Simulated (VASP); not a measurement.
# TiGa3 (P4mm) in VASP: single point with PBEsol

Aim: the single point of TiGa3 with PBEsol.

All numbers are computed with VASP 6.6.1; they aren't measurements. Logs are shortened: lines on timing, memory, paths and dates and some standing lists are left out, and cuts for length are marked.

## (1) The cell of the first run

It takes space group P4mm (No. 99, tetragonal). Conventional cell: a = 3.746 Å, b = 3.746 Å, c = 19.353 Å, α = 90.00°, β = 90.00°, γ = 90.00°. Within 3.5 Å of Ti (site symmetry 4mm) lie 12 Ga at 2.65 to 2.87 Å. Ti (site symmetry 4mm) has 8 Ga at 2.65 to 2.87 Å within 3.5 Å. Within 3.5 Å of Ti (site symmetry 4mm) lie 12 Ga at 2.65 to 2.87 Å. Ti (site symmetry 4mm) has 12 Ga at 2.65 to 2.87 Å within 3.5 Å. Within 3.5 Å of Ga (site symmetry 4mm) lie 4 Ti at 2.65 Å and 8 Ga at 2.87 Å. Within 3.5 Å of Ga (site symmetry 4mm) lie 4 Ti at 2.65 Å and 4 Ga at 2.87 Å. Ga (site symmetry 4mm) has 4 Ti at 2.65 Å and 8 Ga at 2.87 Å within 3.5 Å. Ga (site symmetry 4mm) has 4 Ti at 2.65 Å and 8 Ga at 2.87 Å within 3.5 Å.

## (2) Single point, PBEsol (the distance across one plane changed)

Contents of INCAR:

```
SYSTEM = TiGa3
  PREC = Accurate
  ENCUT = 500
  EDIFF = 1E-6
  ISMEAR = 0
  SIGMA = 0.15
  LREAL = .False.
  LASPH = .True.
  NELM = 120
  ALGO = Normal
  ISIF = 2
  LWAVE = .False.
  LCHARG = .False.
  GGA = PS
  NBANDS = 116
  GGA_COMPAT = .False.
  KPAR = 4
```

Contents of KPOINTS:

```
regular mesh
0
Gamma
  12 12 3
  0 0 0
```

Contents of POSCAR:

```
TiGa3
1.0
   -3.7455577257      0.0000000000      0.0000000000
    0.0000000000     -3.7455577257      0.0000000000
    0.0000000000      0.0000000000     19.3528247878
Ti Ga
4 12
Direct
    0.5000000000      0.5000000000      0.1681229838
    0.0000000000      0.0000000000      0.8406149189
    0.5000000000      0.5000000000      0.6164509405
    0.0000000000      0.0000000000      0.3922869621
    0.0000000000      0.0000000000      0.1681229838
    0.5000000000      0.5000000000      0.8406149189
    0.0000000000      0.0000000000      0.6164509405
    0.5000000000      0.5000000000      0.3922869621
    0.5000000000      1.0000000000      0.2802049730
    0.0000000000      0.5000000000      0.0560409946
    0.5000000000      1.0000000000      0.7285329297
    1.0000000000      0.5000000000      0.5043689513
    1.0000000000      0.5000000000      0.2802049730
    0.5000000000      0.0000000000      0.0560409946
    1.0000000000      0.5000000000      0.7285329297
    0.5000000000      1.0000000000      0.5043689513
```

Potentials or basis: VASP PAW PBE potentials, release 64 (Ti_sv, Ga_d).

Started as:

```sh
$ cat potpaw_PBE.64/Ti_sv/POTCAR potpaw_PBE.64/Ga_d/POTCAR > POTCAR
$ mpirun -np 4 vasp_std > vasp.out
```

OUTCAR:

```text
SYSTEM = TiGa3
   PREC = Accurate
   ENCUT = 500
   EDIFF = 1E-6
   ISMEAR = 0
   LREAL = .False.
   LASPH = .True.
   NELM = 120
   ISIF = 2
   GGA = PS

 ion  position               nearest neighbor table
   1  0.500  0.500  0.168-   5 2.65   5 2.65   5 2.65   5 2.65  14 2.87   9 2.87   9 2.87  14 2.87
                            10 2.87  10 2.87  13 2.87  13 2.87
   2  0.000  0.000  0.841-   6 2.65   6 2.65   6 2.65   6 2.65  15 2.87  15 2.87  11 2.87  11 2.87

   3  0.500  0.500  0.616-   7 2.65   7 2.65   7 2.65   7 2.65  16 2.87  11 2.87  11 2.87  16 2.87
                            12 2.87  12 2.87  15 2.87  15 2.87
   4  0.000  0.000  0.392-   8 2.65   8 2.65   8 2.65   8 2.65  13 2.87  13 2.87   9 2.87   9 2.87
                            12 2.87  12 2.87  16 2.87  16 2.87
   5  0.000  0.000  0.168-   1 2.65   1 2.65   1 2.65   1 2.65  14 2.87   9 2.87  10 2.87  13 2.87
                            10 2.87   9 2.87  14 2.87  13 2.87
   6  0.500  0.500  0.841-   2 2.65   2 2.65   2 2.65   2 2.65  11 2.87  15 2.87  15 2.87  11 2.87
[... 9 lines left out ...]
  11  0.500  0.000  0.729-  15 2.65  15 2.65  15 2.65  15 2.65   2 2.87   3 2.87   6 2.87   3 2.87
                             2 2.87   7 2.87   6 2.87   7 2.87
  12  0.000  0.500  0.504-  16 2.65  16 2.65  16 2.65  16 2.65   3 2.87   4 2.87   7 2.87   4 2.87
                             3 2.87   8 2.87   7 2.87   8 2.87
  13  0.000  0.500  0.280-   9 2.65   9 2.65   9 2.65   9 2.65   8 2.87   8 2.87   4 2.87   4 2.87
                             1 2.87   1 2.87   5 2.87   5 2.87
  14  0.500  0.000  0.056-  10 2.65  10 2.65  10 2.65  10 2.65   5 2.87   5 2.87   1 2.87   1 2.87

  15  0.000  0.500  0.729-  11 2.65  11 2.65  11 2.65  11 2.65   2 2.87   2 2.87   7 2.87   3 2.87
                             3 2.87   6 2.87   6 2.87   7 2.87
  16  0.500  0.000  0.504-  12 2.65  12 2.65  12 2.65  12 2.65   3 2.87   3 2.87   8 2.87   4 2.87
                             4 2.87   7 2.87   7 2.87   8 2.87

  LATTYP: Found a simple tetragonal cell.
 ALAT       =     3.7455577257
 C/A-ratio  =     5.1668739892

  Lattice vectors:

 A1 = (  -3.7455577257,   0.0000000000,   0.0000000000)
 A2 = (   0.0000000000,  -3.7455577257,   0.0000000000)
 A3 = (   0.0000000000,   0.0000000000,  19.3528247878)

Analysis of symmetry for initial positions (statically):
=====================================================================
 Subroutine PRICEL returns:
 Original cell was already a primitive cell.

 Routine SETGRP: Setting up the symmetry group for a
 simple tetragonal supercell.

 Subroutine GETGRP returns: Found  8 space group operations
 (whereof  8 operations were pure point group operations)
 out of a pool of 16 trial point group operations.

The static configuration has the point symmetry C_4v.

Analysis of symmetry for dynamics (positions and initial velocities):
=====================================================================
 Subroutine PRICEL returns:
 Original cell was already a primitive cell.

 Routine SETGRP: Setting up the symmetry group for a
 simple tetragonal supercell.

 Subroutine GETGRP returns: Found  8 space group operations
 (whereof  8 operations were pure point group operations)
 out of a pool of 16 trial point group operations.

The dynamic configuration has the point symmetry C_4v.

 Subroutine INISYM returns: Found  8 space group operations
 (whereof  8 operations are pure point group operations),
 and found     1 'primitive' translations

----------------------------------------------------------------------------------------

                                     Primitive cell

  volume of cell :     271.5047

  direct lattice vectors                    reciprocal lattice vectors
    -3.745557726  0.000000000  0.000000000    -0.266982936  0.000000000  0.000000000
     0.000000000 -3.745557726  0.000000000     0.000000000 -0.266982936  0.000000000
     0.000000000  0.000000000 19.352824788     0.000000000  0.000000000  0.051672043

  length of vectors
     3.745557726  3.745557726 19.352824788     0.266982936  0.266982936  0.051672043

  position of ions in fractional coordinates (direct lattice)
     0.500000000  0.500000000  0.168122984
     0.000000000  0.000000000  0.840614919
     0.500000000  0.500000000  0.616450941
     0.000000000  0.000000000  0.392286962
     0.000000000  0.000000000  0.168122984
     0.500000000  0.500000000  0.840614919
[... 8 lines left out ...]
     0.000000000  0.500000000  0.728532930
     0.500000000  0.000000000  0.504368951

  ion indices of the primitive-cell ions
   primitive index   ion index
                 1           1
                 2           2
                 3           3
                 4           4
                 5           5
                 6           6
[... 8 lines left out ...]
                15          15
                16          16

----------------------------------------------------------------------------------------

 KPOINTS: regular mesh

Automatic generation of k-mesh.
 Grid dimensions read from file:
 generate k-points for:   12   12    3

 Generating k-lattice:

  Cartesian coordinates                     Fractional coordinates (reciprocal lattice)
    -0.022248578  0.000000000  0.000000000     0.083333333  0.000000000  0.000000000
     0.000000000 -0.022248578  0.000000000     0.000000000  0.083333333  0.000000000
     0.000000000  0.000000000  0.017224014     0.000000000  0.000000000  0.333333333

  Length of vectors
     0.022248578  0.022248578  0.017224014

  Shift w.r.t. Gamma in fractional coordinates (k-lattice)
     0.000000000  0.000000000  0.000000000

 Subroutine IBZKPT returns following result:
 ===========================================

 Found     56 irreducible k-points:

 Following reciprocal coordinates:
            Coordinates               Weight
  0.000000  0.000000  0.000000      1.000000
  0.083333  0.000000  0.000000      4.000000
  0.166667  0.000000  0.000000      4.000000
  0.250000  0.000000  0.000000      4.000000
  0.333333  0.000000  0.000000      4.000000
  0.416667  0.000000  0.000000      4.000000
[... 16 lines left out ...]
  0.333333  0.333333  0.000000      4.000000
  0.416667  0.333333  0.000000      8.000000
 [... further k-points ...]
   k-points           NKPTS =     56   k-points in BZ     NKDIM =     56   number of bands    NBANDS=    116
   number of dos      NEDOS =    301   number of ions     NIONS =     16
   total plane-waves  NPLWV = 112896
   dimension x,y,z NGX =    28 NGY =   28 NGZ =  144
   dimension x,y,z NGXF=    56 NGYF=   56 NGZF=  288
   ions per type =               4  12
   NGX,Y,Z   is equivalent  to a cutoff of  12.43, 12.43, 12.37 a.u.
   NGXF,Y,Z  is equivalent  to a cutoff of  24.86, 24.86, 24.74 a.u.
 SYSTEM =  TiGa3
   PREC   = accura    normal or accurate (medium, high low for compatibility)
   ISTART =      0    job   : 0-new  1-cont  2-samecut
   ICHARG =      2    charge: 1-file 2-atom 10-const
   ISPIN  =      1    spin polarized calculation?
   LNONCOLLINEAR =      F non collinear calculations
   LSORBIT =      F    spin-orbit coupling
   LASPH  =      T    aspherical Exc in radial PAW
   ENCUT  =  500.0 eV  36.75 Ry    6.06 a.u.   6.83  6.83 35.28*2*pi/ulx,y,z
   NELM   =    120;   NELMIN=  2; NELMDL= -5     # of ELM steps
   EDIFF  = 0.1E-05   stopping-criterion for ELM
   LREAL  =      F    real-space projection
   EDIFFG = 0.1E-04   stopping-criterion for IOM
   NSW    =      0    number of steps for IOM
   IBRION =     -1    ionic relax: 0-MD 1-quasi-New 2-CG
   NFREE  =      0    steps in history (QN), initial steepest desc. (CG)
   ISIF   =      2    stress and relaxation
   ISYM   =      2    0-nonsym 1-usesym 2-fastsym
   POTIM  = 0.5000    time-step for ionic-motion
   TEBEG  =    0.0;   TEEND  =   0.0 temperature during run
   PSTRESS=    0.0 pullay stress
   NELECT =     204.0000    total number of electrons
   NUPDOWN=      -1.0000    fix difference up-down
   EMIN   =  10.00;   EMAX   =-10.00  energy-range for DOS
   EFERMI =   0.00;   METHOD = LEGACY
   ISMEAR =     0;   SIGMA  =   0.15  broadening in eV -4-tet -1-fermi 0-gaus
   EFERMI_NEDOS =   21; number of points for ismear=-14 and -15
   IALGO  =     38    algorithm
   IMIX   =      4    mixing-type and parameters
     AMIX     =   0.40;   BMIX     =  1.00
     AMIX_MAG =   1.60;   BMIX_MAG =  1.00
  volume/ion in A,a.u.               =      16.97       114.51
  Fermi-wavevector in a.u.,A,eV,Ry     =   1.488307  2.812492 30.137678  2.215057
  Thomas-Fermi vector in A             =   2.601358
   LORBIT       =      0    0 simple, 1 ext, 2 COOP (PROOUT), +10 PAW based schemes
   GGA     = PS    functional components
   LHFCALC =     F    Hartree Fock is set to
   AEXX    =    0.0000 exact exchange contribution
   IVDW    =     0    specifies the selected vdW correction
   LEPSILON=     F    determine dielectric tensor
   LRPA    =     F    only Hartree local field effects (RPA)
 non-spin polarized calculation
 Gauss-broadening in eV      SIGMA  =   0.15
  energy-cutoff  :      500.00
  volume of cell :      271.50
 maximum number of plane-waves:      6948
 NGX is ok and might be reduce to    28
   NGX = 13   NGY = 13   NGZ = 71

 number of electron     204.0000048 magnetization

 Free energy of the ion-electron system (eV)
  ---------------------------------------------------
  ext. energy  EPLUGINS =         0.00000000
  ---------------------------------------------------
  free energy    TOTEN  =       -77.96108917 eV

  energy without entropy =      -77.87732025  energy(sigma->0) =      -77.91920471

 E-fermi :   6.6922     XC(G=0): -11.5453

 val. band max:        6.6640464985   @ k =   0.3333   0.2500   0.0000
 cond. band min:       6.6954830720   @ k =   0.4167   0.4167   0.0000
 fundamental gap:      0.0314365735
 Fermi energy:         6.6921503907

 k-point     1 :       0.0000    0.0000    0.0000
  band No.  band energies     occupation
      1     -50.0893      2.00000
      2     -49.8893      2.00000
      3     -49.8182      2.00000
      4     -49.8122      2.00000
      5     -26.6047      2.00000
      6     -26.3896      2.00000
[... 2797 lines left out ...]
    113       8.5356      0.00000
    114       8.6174      0.00000

 [... further k-points ...]

 [bands above 114 left out]

------------------------ aborting loop because EDIFF is reached ----------------------------------------

  FORCE on cell =-STRESS in cart. coord.  units (eV):
  Direction    XX          YY          ZZ          XY          YZ          ZX
  --------------------------------------------------------------------------------------
  -------------------------------------------------------------------------------------
  Total       -1.1514371     -1.1514371     -3.5045095      0.0000000      0.0000000      0.0000000
  in kB       -6.7947493     -6.7947493    -20.6804733      0.0000000      0.0000000      0.0000000
  external PRESSURE =     -11.4233239 kB  Pullay stress =       0.0000000 kB

 VOLUME and BASIS-vectors are now :
 -----------------------------------------------------------------------------
  energy-cutoff  :      500.00
  volume of cell :      271.50
      direct lattice vectors                 reciprocal lattice vectors
    -3.745557726  0.000000000  0.000000000    -0.266982936  0.000000000  0.000000000
     0.000000000 -3.745557726  0.000000000     0.000000000 -0.266982936  0.000000000
     0.000000000  0.000000000 19.352824788     0.000000000  0.000000000  0.051672043

 POSITION                                       TOTAL-FORCE (eV/Angst)
 -----------------------------------------------------------------------------------
     -1.87278     -1.87278      3.25365        -0.000000     -0.000000     -0.237432
      0.00000      0.00000     16.26827         0.000000     -0.000000     -0.047847
     -1.87278     -1.87278     11.93007         0.000000     -0.000000     -0.100858
      0.00000      0.00000      7.59186         0.000000      0.000000     -0.030277
      0.00000      0.00000      3.25365         0.000000      0.000000     -0.026925
     -1.87278     -1.87278     16.26827         0.000000      0.000000      0.538868
[... 8 lines left out ...]
      0.00000     -1.87278     14.09917         0.000000      0.000000      0.130435
     -1.87278      0.00000      9.76096         0.000000      0.000000     -0.016838
 -----------------------------------------------------------------------------------
    total drift:                               -0.000000     -0.000000     -0.000719

  FREE ENERGIE OF THE ION-ELECTRON SYSTEM (eV)
  ---------------------------------------------------
  free  energy   TOTEN  =       -77.9610891740 eV

  energy  without entropy=      -77.8773202535  energy(sigma->0) =      -77.91920471
```

It took 15 min on 4 MPI ranks of Oxide Virtual Turin-like, shared host; peak memory 1.1 GiB.

Results:

- Free energy: -77.9611 eV
- Pressure: -1.1 GPa
- Largest force: 0.539 eV/Å
- Band gap on the k mesh: zero (bands 102 and 103 overlap by 1.31 eV)

Forces in eV/Å, atoms in the order of the input:
```
Ti   0.000  0.000 -0.237
Ti   0.000  0.000 -0.048
Ti   0.000  0.000 -0.101
Ti   0.000  0.000 -0.030
Ga   0.000  0.000 -0.027
Ga   0.000  0.000  0.539
Ga   0.000  0.000 -0.034
Ga   0.000  0.000  0.082
Ga   0.000  0.000 -0.028
Ga   0.000  0.000 -0.158
Ga   0.000  0.000  0.130
Ga   0.000  0.000 -0.017
Ga   0.000  0.000 -0.028
Ga   0.000  0.000 -0.158
Ga   0.000  0.000  0.130
Ga   0.000  0.000 -0.017
```

Levels at points of the mesh, in eV from the Fermi level:
```csv
k point,band 100,band 101,band 102,band 103,band 104,band 105
"(0.00, 0.00, 0.00)",-0.22,0.52,0.78,0.94,0.94,1.07
"(0.50, 0.00, 0.00)",-0.47,0.29,0.40,0.45,0.66,0.83
"(0.50, 0.50, 0.00)",-1.66,-1.56,-1.56,-0.35,-0.35,0.23
```

Caveat: the cell differs from its parent crystal (the distance across one plane changed); the PAW data sets were made with another functional, which shifts forces and pressure a little.

The gap in the log of VASP goes by the Fermi energy; the results here count the filled bands.